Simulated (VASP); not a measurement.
Wanted: the native input for a VASP 6.6.1 run.

```yaml
Task: single point
Functional: PBE
Potentials_or_basis: VASP PAW PBE potentials, release 64 (Lu, Si, Al)
Cutoff: 520 eV
k_mesh: 2 × 3 × 3
Occupations: gaussian, width 0.1 eV
Spin: no spin polarisation
Dipole_correction: no
Further_INCAR_settings: ALGO = Fast; EDIFF = 1e-06; NBANDS = 70
```

The structure of Lu4AlSi4 (a cell with a defect) lies in POSCAR:

```
Lu4AlSi4
1.0
    0.0000000000      0.0000000000      8.0196880000
    4.2173020000     -2.8372580000      2.0049220000
    4.2173020000      2.8372580000     -2.0049220000
Lu Si Al
4 4 1
Direct
    0.2503390005      0.7082828318      0.6849500929
    0.2496422147      0.3162147957      0.2918680497
    0.7566682704      0.6984531330      0.7186187295
    0.7569160442      0.2822720086      0.3018680411
    0.4424773878      0.6469049311      0.3533172489
    0.0812697909      0.3512277556      0.6498290812
    0.8486297118      0.7665329454      0.2341848121
    0.6304457157      0.2299185634      0.7705440546
    0.1162196655     -0.0041438253      0.0046801872
```

One way to write it, as run:

INCAR

```
PREC     = Accurate       # precision mode
ENCUT    = 520            # plane-wave cutoff, eV
EDIFF    = 1E-6           # SCF threshold, eV
ISMEAR   = 0              # smearing method
SIGMA    = 0.1            # smearing width, eV
LREAL    = F              # projectors in reciprocal space
LASPH    = T              # aspherical terms in the spheres
NELM     = 60             # most SCF steps
ALGO     = Fast           # electronic algorithm
ISIF     = 2              # what is computed and relaxed
LWAVE    = F              # write WAVECAR
LCHARG   = T              # write CHGCAR
GGA      = PE             # functional
LELF     = T              # ELF
LVHAR    = T            
NBANDS   = 70             # bands
```

KPOINTS

```
regular mesh
0
Gamma
  2 3 3
```

Potentials or basis: VASP PAW PBE potentials, release 64 (Lu, Si, Al).

Run with:

```sh
$ cat potpaw_PBE.64/Lu/POTCAR potpaw_PBE.64/Si/POTCAR potpaw_PBE.64/Al/POTCAR > POTCAR
$ mpirun -np 1 vasp_std > vasp.out
```

Results of the run:

```
Pressure               : 3.9 GPa
Largest force          : 3.460 eV/Å
Band gap on the k mesh : none (metal or under the smearing width)
```

Caveat: the k mesh is coarse (spacing up to 0.48 Å⁻¹), so the values aren't converged.

It took 6 min on 1 thread of Intel(R) Xeon(R) 6975P-C (Granite Rapids), on a shared host, peak memory 0.38 GiB.
